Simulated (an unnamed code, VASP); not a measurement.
## BP in two plane-wave programs

One calculation is typed for both programs; each brings its own data sets. How far apart do they land? The cell is taken from a series of runs on this material, whose earlier steps may have relaxed, scaled, displaced or heated it; both programs get it as it stands.

Main program and level: unnamed code; plane waves, with VASP 6.6.1 beside it; PBEsol.

### Step 1. The starting structure

It takes space group F-43m (No. 216, cubic). Conventional cell: a = 4.538 Å, b = 4.538 Å, c = 4.538 Å, α = 90.00°, β = 90.00°, γ = 90.00°. B has 4 P at 1.97 Å nearest. Nearest to P lie 4 B at 1.97 Å. Farther neighbours are not listed.

### Step 2. VASP: G0W0 gap, PBEsol

Quasiparticle shifts depend on high empty states and on the cores, so they are the hardest test of two PAW sets.

Lines of VASP's logs that name or quote its potential files are left out.

The run reads the wave functions of an earlier VASP run, which isn't shown here.

INCAR reads:

```
SYSTEM = BP
PREC = Accurate
ENCUT = 340
ISMEAR = 0
SIGMA = 0.01
LREAL = .FALSE.
GGA = PS
NBANDS = 154
ALGO = EVGW0
NELMGW = 1
ENCUTGW = 200
NOMEGA = 64
PRECFOCK = Fast
NBANDSGW = 12
LWAVE = .FALSE.
LCHARG = .FALSE.
```

POSCAR reads:

```
BP
1.0
    0.0000000000      2.2690000000      2.2690000000
    2.2690000000      0.0000000000      2.2690000000
    2.2690000000      2.2690000000      0.0000000000
B P
1 1
Direct
    0.0000000000      0.0000000000      0.0000000000
    0.2500000000      0.2500000000      0.2500000000
```

KPOINTS reads:

```
Automatic mesh
0
Gamma
6 6 6
0 0 0
```

Potentials, in the order of the species: B_GW and P_GW (PBE family, release 64).

The run is started by

```sh
> export OMP_NUM_THREADS=3
> mpirun -np 1 vasp_std
```

Numbers of over 12 decimals in the logs are rounded to 6 here.

What it wrote:

```text
[banner, memory and clock lines left out]
running    1 mpi-ranks, on    1 nodes
 distrk:  each k-point on    1 cores,    1 groups
 distr:  one band on    1 cores,    1 groups
 Offloading initialized ...    1 GPUs detected
 POSCAR found type information on POSCAR B P
 POSCAR found :  2 types and       2 ions
|                                                                             |
|               ----> ADVICE to this user running VASP <----                  |
|                                                                             |
|     You enforced a specific xc type in the INCAR file but a different       |
|     [... a line on the potential file left out ...]
|     I HOPE YOU KNOW WHAT YOU ARE DOING!                                     |
|                                                                             |

|                                                                             |
|           W    W    AA    RRRRR   N    N  II  N    N   GGGG   !!!           |
|           W    W   A  A   R    R  NN   N  II  NN   N  G    G  !!!           |
|           W    W  A    A  R    R  N N  N  II  N N  N  G       !!!           |
|           W WW W  AAAAAA  RRRRR   N  N N  II  N  N N  G  GGG   !            |
|           WW  WW  A    A  R   R   N   NN  II  N   NN  G    G                |
|           W    W  A    A  R    R  N    N  II  N    N   GGGG   !!!           |
|                                                                             |
|     The default for ENCUTGWSOFT is different in this version of VASP.       |
|     please manually set ENCUTGWSOFT =200 in the INCAR file.                 |
|                                                                             |

 LDA part: xc-table for (Slater+PW92), standard interpolation
 found WAVECAR, reading the header
 POSCAR, INCAR and KPOINTS ok, starting setup
 FFT: planning ... GRIDC
 FFT: planning ... GRID_SOFT
 FFT: planning ... GRID
 reading WAVECAR
 the WAVECAR file was read successfully
 initial charge from wavefunction

 The Fermi energy was updated, please check that it is located mid-gap
 values below the HOMO (VB) or above the LUMO (CB) will cause erroneous energies
 E-fermi :   7.7157

 calculate exact exchange contribution
 the WAVEDER file was read successfully
energies w=
    0.000    0.000    0.533    0.000    1.065    0.000    1.594    0.000
    2.120    0.000    2.642    0.000    3.158    0.000    3.668    0.000
    4.172    0.000    4.669    0.000    5.159    0.000    5.642    0.000
    6.119    0.000    6.589    0.000    7.053    0.000    7.512    0.000
    7.966    0.000    8.416    0.000    8.862    0.000    9.307    0.000
    9.749    0.000   10.191    0.000   10.634    0.000   11.077    0.000
   11.523    0.000   11.973    0.000   12.428    0.000   12.889    0.000
   13.357    0.000   13.835    0.000   14.324    0.000   14.825    0.000
   15.341    0.000   15.875    0.000   16.427    0.000   17.002    0.000
   17.602    0.000   18.231    0.000   18.894    0.000   19.594    0.000
   20.338    0.000   21.130    0.000   21.980    0.000   22.896    0.000
   23.888    0.000   24.968    0.000   26.154    0.000   27.461    0.000
   28.916    0.000   30.545    0.000   32.386    0.000   34.487    0.000
   36.909    0.000   39.735    0.000   43.079    0.000   47.097    0.000
   52.018    0.000   58.182    0.000   66.126    0.000   76.737    0.000
   91.613    0.000  113.925    0.000  151.029    0.000  224.710    0.000
 responsefunction array rank=     169
 LDA part: xc-table for (Slater+PW92), standard interpolation

 allocating  64 responsefunctions rank=   169
 shmem allocating  64 responsefunctions rank=   169
 response function shared by NCSHMEM nodes    1
 Doing            64  frequencies on each core in blocks of            64
NQ=   1    0.0000    0.0000    0.0000,
|.........|.........|.........|.........|.........|.........|.........|.........
 performed        318000 updates of chi_q(r,r)
 total number of BLAS operations         72.74 Gflops
NQ=   2    0.1667    0.0000    0.0000,
|.........|.........|.........|.........|.........|.........|.........|.........
 performed        887000 updates of chi_q(r,r)
 total number of BLAS operations        179.42 Gflops
NQ=   3    0.3333    0.0000    0.0000,
|.........|.........|.........|.........|.........|.........|.........|.........
 performed       1456000 updates of chi_q(r,r)
 total number of BLAS operations        286.10 Gflops
NQ=   4    0.5000    0.0000    0.0000,
|.........|.........|.........|.........|.........|.........|.........|.........
 performed       1936000 updates of chi_q(r,r)
 total number of BLAS operations        379.74 Gflops
NQ=   5    0.1667    0.1667    0.0000,
|.........|.........|.........|.........|.........|.........|.........|.........
 performed       2505000 updates of chi_q(r,r)
 total number of BLAS operations        486.42 Gflops
NQ=   6    0.3333    0.1667    0.0000,
|.........|.........|.........|.........|.........|.........|.........|.........
 performed       3392000 updates of chi_q(r,r)
 total number of BLAS operations        646.17 Gflops
NQ=   7    0.5000    0.1667    0.0000,
|.........|.........|.........|.........|.........|.........|.........|.........
 performed       4279000 updates of chi_q(r,r)
 total number of BLAS operations        810.22 Gflops
NQ=   8   -0.3333    0.1667    0.0000,
|.........|.........|.........|.........|.........|.........|.........|.........
 performed       5166000 updates of chi_q(r,r)
 total number of BLAS operations        976.42 Gflops
NQ=   9   -0.1667    0.1667    0.0000,
|.........|.........|.........|.........|.........|.........|.........|.........
 performed       5935000 updates of chi_q(r,r)
 total number of BLAS operations       1122.37 Gflops
NQ=  10    0.3333    0.3333    0.0000,
|.........|.........|.........|.........|.........|.........|.........|.........
 performed       6504000 updates of chi_q(r,r)
 total number of BLAS operations       1229.05 Gflops
NQ=  11    0.5000    0.3333    0.0000,
|.........|.........|.........|.........|.........|.........|.........|.........
 performed       7391000 updates of chi_q(r,r)
 total number of BLAS operations       1376.28 Gflops
NQ=  12   -0.3333    0.3333    0.0000,
|.........|.........|.........|.........|.........|.........|.........|.........
 performed       8160000 updates of chi_q(r,r)
 total number of BLAS operations       1500.37 Gflops
NQ=  13    0.5000    0.5000    0.0000,
|.........|.........|.........|.........|.........|.........|.........|.........
 performed       8589000 updates of chi_q(r,r)
 total number of BLAS operations       1577.63 Gflops
NQ=  14    0.5000    0.3333    0.1667,
|.........|.........|.........|.........|.........|.........|.........|.........
 performed       9587000 updates of chi_q(r,r)
 total number of BLAS operations       1757.34 Gflops
NQ=  15   -0.3333    0.3333    0.1667,
|.........|.........|.........|.........|.........|.........|.........|.........
 performed      10526000 updates of chi_q(r,r)
 total number of BLAS operations       1926.41 Gflops
NQ=  16   -0.3333    0.5000    0.1667,
|.........|.........|.........|.........|.........|.........|.........|.........
 performed      11298000 updates of chi_q(r,r)
 total number of BLAS operations       2065.54 Gflops
 resolving degeneracies of screened two electron integrals

 calculate QP shifts <psi_nk| G(iteration)W_0 |psi_nk>: iteration 1
 entering main loop
```

Parts of OUTCAR (step 2):

```text
ion  position               nearest neighbor table
   1  0.000  0.000  0.000-   2 1.97   2 1.97   2 1.97   2 1.97
   2  0.250  0.250  0.250-   1 1.97   1 1.97   1 1.97   1 1.97

  LATTYP: Found a face centered cubic cell.
 ALAT       =     4.5380000000

 Subroutine GETGRP returns: Found 24 space group operations
 (whereof 24 operations were pure point group operations)

The static configuration has the point symmetry T_d .

 Found     16 irreducible k-points:

   k-points           NKPTS =     16   k-points in BZ     NKDIM =    216   number of bands    NBANDS=    154

   dimension x,y,z NGX =    20 NGY =   20 NGZ =   20
   dimension x,y,z NGXF=    40 NGYF=   40 NGZF=   40

   ENCUT  =  340.0 eV  24.99 Ry    5.00 a.u.   4.82  4.82  4.82*2*pi/ulx,y,z

   NELECT =       8.0000    total number of electrons

  energy-cutoff  :      340.00
  volume of cell :       23.36
      direct lattice vectors                 reciprocal lattice vectors
     0.000000000  2.269000000  2.269000000    -0.220361393  0.220361393  0.220361393
     2.269000000  0.000000000  2.269000000     0.220361393 -0.220361393  0.220361393
     2.269000000  2.269000000  0.000000000     0.220361393  0.220361393 -0.220361393

 k-points in reciprocal lattice and weights: Automatic mesh
   0.00000000  0.00000000  0.00000000       0.005
   0.16666667  0.00000000  0.00000000       0.037
   0.33333333  0.00000000  0.00000000       0.037
   0.50000000  0.00000000  0.00000000       0.019
   0.16666667  0.16666667  0.00000000       0.028
   0.33333333  0.16666667  0.00000000       0.111
   0.50000000  0.16666667  0.00000000       0.111
  -0.33333333  0.16666667  0.00000000       0.111
  -0.16666667  0.16666667  0.00000000       0.056
[...]
-0.33333333  0.33333333  0.16666667       0.111
  -0.33333333  0.50000000  0.16666667       0.056

 E-fermi :   7.7157

 QP shifts <psi_nk| G(iteration)W_0 |psi_nk>: iteration 1
 for sc-GW calculations column KS-energies equals QP-energies in previous step
 and V_xc(KS)=  KS-energies - (<T + V_ion + V_H > + <T+V_H+V_ion>^1  + <V_x>^1)
 k-point   1 :       0.0000    0.0000    0.0000
  band No.  KS-energies  QP-energies   sigma(KS)   V_xc(KS)     V^pw_x(r,r')   Z            occupation Imag(sigma)
      1      -8.3908      -9.1727     -13.2032     -12.0719     -20.4529       0.6912       2.0000       1.3443
      2       7.1060       6.4823     -14.0573     -13.2645     -14.8721       0.7868       2.0000       0.0272
      3       7.1060       6.4823     -14.0573     -13.2645     -14.8721       0.7868       2.0000       0.0272
      4       7.1060       6.4823     -14.0573     -13.2645     -14.8721       0.7868       2.0000       0.0272
      5      10.4626      10.7930     -11.7016     -12.1237      -7.1471       0.7826       0.0000      -0.0644
      6      10.4626      10.7930     -11.7016     -12.1237      -7.1471       0.7826       0.0000      -0.0644
      7      10.4626      10.7930     -11.7016     -12.1237      -7.1471       0.7826       0.0000      -0.0644
      8      14.4569      14.7170     -12.3790     -12.7255      -6.1879       0.7504       0.0000      -0.1455
    ...

 k-point   2 :       0.1667    0.0000    0.0000
  band No.  KS-energies  QP-energies   sigma(KS)   V_xc(KS)     V^pw_x(r,r')   Z            occupation Imag(sigma)
      1      -7.8912      -8.6830     -13.2384     -12.1110     -20.3014       0.7023       2.0000       1.2715
      2       4.2516       3.5407     -13.6024     -12.6758     -15.3791       0.7672       2.0000       0.0436
      3       6.4366       5.8041     -13.8953     -13.0878     -14.8942       0.7834       2.0000       0.0281
      4       6.4366       5.8041     -13.8953     -13.0878     -14.8942       0.7834       2.0000       0.0281
      5      11.0722      11.3516     -11.8502     -12.2084      -7.0790       0.7799       0.0000      -0.0707
      6      11.3697      11.7164     -11.8256     -12.2719      -6.9794       0.7769       0.0000      -0.0718
      7      11.3697      11.7164     -11.8256     -12.2719      -6.9794       0.7769       0.0000      -0.0718
      8      15.7313      16.0073     -12.2140     -12.5856      -5.7145       0.7427       0.0000      -0.1968
    ...

 k-point   3 :       0.3333    0.0000    0.0000
  band No.  KS-energies  QP-energies   sigma(KS)   V_xc(KS)     V^pw_x(r,r')   Z            occupation Imag(sigma)
      1      -6.4668      -7.2510     -13.3539     -12.2601     -19.8988       0.7169       2.0000       1.0506
      2       0.3367      -0.4293     -13.2666     -12.2159     -16.8230       0.7290       2.0000       0.1722
      3       5.6328       4.9516     -13.8907     -13.0150     -15.2521       0.7778       2.0000       0.0318
      4       5.6328       4.9516     -13.8907     -13.0150     -15.2521       0.7778       2.0000       0.0318
      5      10.9441      11.1800     -11.8402     -12.1422      -6.9532       0.7808       0.0000      -0.0748
      6      11.9006      12.2734     -11.4301     -11.9097      -6.3618       0.7772       0.0000      -0.0809
      7      11.9006      12.2734     -11.4301     -11.9097      -6.3618       0.7772       0.0000      -0.0809
      8      17.0785      17.3481     -10.7480     -11.1072      -4.0221       0.7504       0.0000      -0.2799
    ...

 k-point   4 :       0.5000    0.0000    0.0000
  band No.  KS-energies  QP-energies   sigma(KS)   V_xc(KS)     V^pw_x(r,r')   Z            occupation Imag(sigma)
      1      -5.0393      -5.8135     -13.6623     -12.5875     -19.6772       0.7203       2.0000       0.8385
      2      -1.9881      -2.7322     -12.8387     -11.7985     -17.4401       0.7153       2.0000       0.3676
      3       5.3440       4.6412     -13.9183     -13.0124     -15.4208       0.7758       2.0000       0.0338
      4       5.3440       4.6412     -13.9183     -13.0124     -15.4208       0.7758       2.0000       0.0338
      5      10.8279      11.0497     -11.8554     -12.1393      -6.9587       0.7814       0.0000      -0.0751
      6      11.7423      12.1129     -11.1826     -11.6569      -6.1627       0.7815       0.0000      -0.0802
      7      11.7423      12.1129     -11.1826     -11.6569      -6.1627       0.7815       0.0000      -0.0802
      8      17.0477      17.2589     -10.0317     -10.3110      -3.4616       0.7560       0.0000      -0.2725
    ...

[... 4 further parts left out ...]
```

(Part 1 of 2 ends here.)

[Lines on the potential files, build, host, timing and source positions are cut from VASP's logs without a mark.]

[Logs are printed without paths, hosts, clocks, repeated set-up lines and the standing remarks that a program may print on its own settings, such as how far it seeks lower states.]

[Hosts, paths, dates, database ids (printed as entryN), source tags and the programs' standing remarks are cut or masked in the printed files.]

[VASP runs that did not converge can be left out without a line of their own.]
